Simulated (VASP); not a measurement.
# AgS (F-43m) in VASP: a series of runs

The runs below take AgS through single point, relaxation of cell and atoms, with RPBE.

Everything below comes from runs of VASP 6.6.1. Logs are shortened: lines on timing, memory, paths and dates and some standing lists are left out, and cuts for length are marked.

**1. The cell of the first run**

The structure is cubic, space group F-43m (No. 216). Conventional cell: a = 5.781 Å, b = 5.781 Å, c = 5.781 Å, α = 90.00°, β = 90.00°, γ = 90.00°. Within 3.3 Å of Ag (site symmetry -43m) lie 4 S at 2.50 Å. S (site symmetry -43m) has 4 Ag at 2.50 Å within 3.3 Å.

**2. Single point, RPBE**

Contents of INCAR:

```
  ALGO = Normal
  EDIFF = 1E-6
  ENCUT = 520
  GGA = RP
  ISIF = 2
  ISMEAR = -1
  LASPH = True
  LCHARG = True
  LELF = True
  LREAL = False
  LVHAR = True
  LWAVE = False
  NBANDS = 16
  NELM = 60
  PREC = Accurate
  SIGMA = 0.05
```

Contents of KPOINTS:

```
k-points
0
Gamma
  7 7 7
```

Contents of POSCAR:

```
AgS
1.0
    0.0000000000      2.8907305591      2.8907305591
    2.8907305591      0.0000000000      2.8907305591
    2.8907305591      2.8907305591      0.0000000000
Ag S
1 1
Direct
    0.0000000000      0.0000000000      0.0000000000
    0.7500000000      0.7500000000      0.7500000000
```

Potentials or basis: VASP PAW PBE potentials, release 64 (Ag, S).

Launch:

```sh
$ cat potpaw_PBE.64/Ag/POTCAR potpaw_PBE.64/S/POTCAR > POTCAR
$ mpirun -np 1 vasp_std > vasp.out
```

OUTCAR:

```text
EDIFF = 1E-6
   ENCUT = 520
   GGA = RP
   ISIF = 2
   ISMEAR = -1
   LASPH = True
   LREAL = False
   NELM = 60
   PREC = Accurate

 ion  position               nearest neighbor table
   1  0.000  0.000  0.000-   2 2.50   2 2.50   2 2.50   2 2.50
   2  0.750  0.750  0.750-   1 2.50   1 2.50   1 2.50   1 2.50

  LATTYP: Found a face centered cubic cell.
 ALAT       =     5.7814611182

  Lattice vectors:

 A1 = (   0.0000000000,   2.8907305591,   2.8907305591)
 A2 = (   2.8907305591,   0.0000000000,   2.8907305591)
 A3 = (   2.8907305591,   2.8907305591,   0.0000000000)

Analysis of symmetry for initial positions (statically):
=====================================================================
 Subroutine PRICEL returns:
 Original cell was already a primitive cell.

 Routine SETGRP: Setting up the symmetry group for a
 face centered cubic supercell.

 Subroutine GETGRP returns: Found 24 space group operations
 (whereof 24 operations were pure point group operations)
 out of a pool of 48 trial point group operations.

The static configuration has the point symmetry T_d .

Analysis of symmetry for dynamics (positions and initial velocities):
=====================================================================
 Subroutine PRICEL returns:
 Original cell was already a primitive cell.

 Routine SETGRP: Setting up the symmetry group for a
 face centered cubic supercell.

 Subroutine GETGRP returns: Found 24 space group operations
 (whereof 24 operations were pure point group operations)
 out of a pool of 48 trial point group operations.

The dynamic configuration has the point symmetry T_d .

 Subroutine INISYM returns: Found 24 space group operations
 (whereof 24 operations are pure point group operations),
 and found     1 'primitive' translations

----------------------------------------------------------------------------------------

                                     Primitive cell

  volume of cell :      48.3118

  direct lattice vectors                    reciprocal lattice vectors
     0.000000000  2.890730559  2.890730559    -0.172966657  0.172966657  0.172966657
     2.890730559  0.000000000  2.890730559     0.172966657 -0.172966657  0.172966657
     2.890730559  2.890730559  0.000000000     0.172966657  0.172966657 -0.172966657

  length of vectors
     4.088110362  4.088110362  4.088110362     0.299587037  0.299587037  0.299587037

  position of ions in fractional coordinates (direct lattice)
     0.000000000  0.000000000  0.000000000
[... 72 lines left out ...]
   NELM   =     60;   NELMIN=  2; NELMDL= -5     # of ELM steps
   EDIFF  = 0.1E-05   stopping-criterion for ELM
   LREAL  =      F    real-space projection
   EDIFFG = 0.1E-04   stopping-criterion for IOM
   NSW    =      0    number of steps for IOM
   IBRION =     -1    ionic relax: 0-MD 1-quasi-New 2-CG
   NFREE  =      0    steps in history (QN), initial steepest desc. (CG)
   ISIF   =      2    stress and relaxation
   ISYM   =      2    0-nonsym 1-usesym 2-fastsym
   POTIM  = 0.5000    time-step for ionic-motion
   TEBEG  =    0.0;   TEEND  =   0.0 temperature during run
   PSTRESS=    0.0 pullay stress
   NELECT =      17.0000    total number of electrons
   NUPDOWN=      -1.0000    fix difference up-down
   EMIN   =  10.00;   EMAX   =-10.00  energy-range for DOS
   EFERMI =   0.00;   METHOD = LEGACY
   ISMEAR =    -1;   SIGMA  =   0.05  broadening in eV -4-tet -1-fermi 0-gaus
   EFERMI_NEDOS =   21; number of points for ismear=-14 and -15
   IALGO  =     38    algorithm
   IMIX   =      4    mixing-type and parameters
     AMIX     =   0.40;   BMIX     =  1.00
     AMIX_MAG =   1.60;   BMIX_MAG =  1.00
  volume/ion in A,a.u.               =      24.16       163.01
  Fermi-wavevector in a.u.,A,eV,Ry     =   1.155776  2.184099 18.174897  1.335817
  Thomas-Fermi vector in A             =   2.292401
   LORBIT       =      0    0 simple, 1 ext, 2 COOP (PROOUT), +10 PAW based schemes
   GGA     = RP    functional components
   LHFCALC =     F    Hartree Fock is set to
   AEXX    =    0.0000 exact exchange contribution
   IVDW    =     0    specifies the selected vdW correction
   LEPSILON=     F    determine dielectric tensor
   LRPA    =     F    only Hartree local field effects (RPA)
 non-spin polarized calculation
  energy-cutoff  :      520.00
  volume of cell :       48.31
 maximum number of plane-waves:      1315
   NGX = 15   NGY = 15   NGZ = 15

 number of electron      17.0000005 magnetization

 Free energy of the ion-electron system (eV)
  ---------------------------------------------------
  ext. energy  EPLUGINS =         0.00000000
  ---------------------------------------------------
  free energy    TOTEN  =        -5.75736978 eV

  energy without entropy =       -5.73964254  energy(sigma->0) =       -5.74850616

 E-fermi :   3.1571     XC(G=0):  -9.0244

 val. band max:        3.1044581313   @ k =   0.4286   0.2857   0.1429
 cond. band min:       3.1584777407   @ k =   0.1429   0.0000   0.0000
 fundamental gap:      0.0540196093
 Fermi energy:         3.1571494962

 k-point     1 :       0.0000    0.0000    0.0000
  band No.  band energies     occupation
      1      -9.3146      2.00000
      2      -1.5757      2.00000
      3      -1.5757      2.00000
      4      -1.5757      2.00000
      5      -0.2739      2.00000
      6      -0.2739      2.00000
[... 357 lines left out ...]
      3      -1.0024      2.00000
      4      -0.6274      2.00000
      5      -0.3550      2.00000
      6       0.1208      2.00000
[... 8 lines left out ...]
     15      16.2452      0.00000
     16      17.8159      0.00000

------------------------ aborting loop because EDIFF is reached ----------------------------------------

  FORCE on cell =-STRESS in cart. coord.  units (eV):
  Direction    XX          YY          ZZ          XY          YZ          ZX
  --------------------------------------------------------------------------------------
  -------------------------------------------------------------------------------------
  Total       -0.0290995     -0.0290995     -0.0290995      0.0000000     -0.0000000     -0.0000000
  in kB       -0.9650352     -0.9650352     -0.9650352      0.0000000     -0.0000000     -0.0000000
  external PRESSURE =      -0.9650352 kB  Pullay stress =       0.0000000 kB

 VOLUME and BASIS-vectors are now :
 -----------------------------------------------------------------------------
  energy-cutoff  :      520.00
  volume of cell :       48.31
      direct lattice vectors                 reciprocal lattice vectors
     0.000000000  2.890730559  2.890730559    -0.172966657  0.172966657  0.172966657
     2.890730559  0.000000000  2.890730559     0.172966657 -0.172966657  0.172966657
     2.890730559  2.890730559  0.000000000     0.172966657  0.172966657 -0.172966657

 POSITION                                       TOTAL-FORCE (eV/Angst)
 -----------------------------------------------------------------------------------
      0.00000      0.00000      0.00000        -0.000000     -0.000000     -0.000000
      4.33610      4.33610      4.33610         0.000000      0.000000      0.000000
 -----------------------------------------------------------------------------------
    total drift:                               -0.000000     -0.000000     -0.000000

  FREE ENERGIE OF THE ION-ELECTRON SYSTEM (eV)
  ---------------------------------------------------
  free  energy   TOTEN  =        -5.7573697824 eV

  energy  without entropy=       -5.7396425443  energy(sigma->0) =       -5.74850616
```

stdout:

```text
POSCAR found type information on POSCAR AgS
 POSCAR found :  2 types and       2 ions
 scaLAPACK will be used
 -----------------------------------------------------------------------------
|                                                                             |
|                                                                             |
|     You enforced a specific xc type in the INCAR file but a different       |
|     I HOPE YOU KNOW WHAT YOU ARE DOING!                                     |
|                                                                             |
 -----------------------------------------------------------------------------

 LDA part: xc-table for (Slater+PW92), standard interpolation
 POSCAR, INCAR and KPOINTS ok, starting setup
 FFT: planning ... GRIDC
 FFT: planning ... GRID_SOFT
 FFT: planning ... GRID
 WAVECAR not read
 entering main loop
```

Run time: 34 s. Hardware: 1 thread of Intel Xeon 8259CL, shared host; peak memory 0.17 GiB.

What came out:

- Free energy: -5.7574 eV
- Pressure: -0.1 GPa
- Band gap on the k mesh: zero (an odd number of electrons rules out a gap without spin polarisation)

Levels at points of the mesh, in eV from the Fermi level:
```tsv
k point	band 5	band 6	band 7	band 8	band 9	band 10	band 11	band 12	band 13	band 14
(0.00, 0.00, 0.00)	-3.43	-3.43	0.96	0.96	0.96	2.34	7.64	7.64	7.64	12.31
```

Caveat: the PAW data sets were made with another functional, which shifts forces and pressure a little; an odd number of electrons without spin polarisation forces a metal; a magnetic or distorted state may lie lower.

(Part 1 of 2 ends here.)

The gap in the log of VASP goes by the Fermi energy; the results here count the filled bands.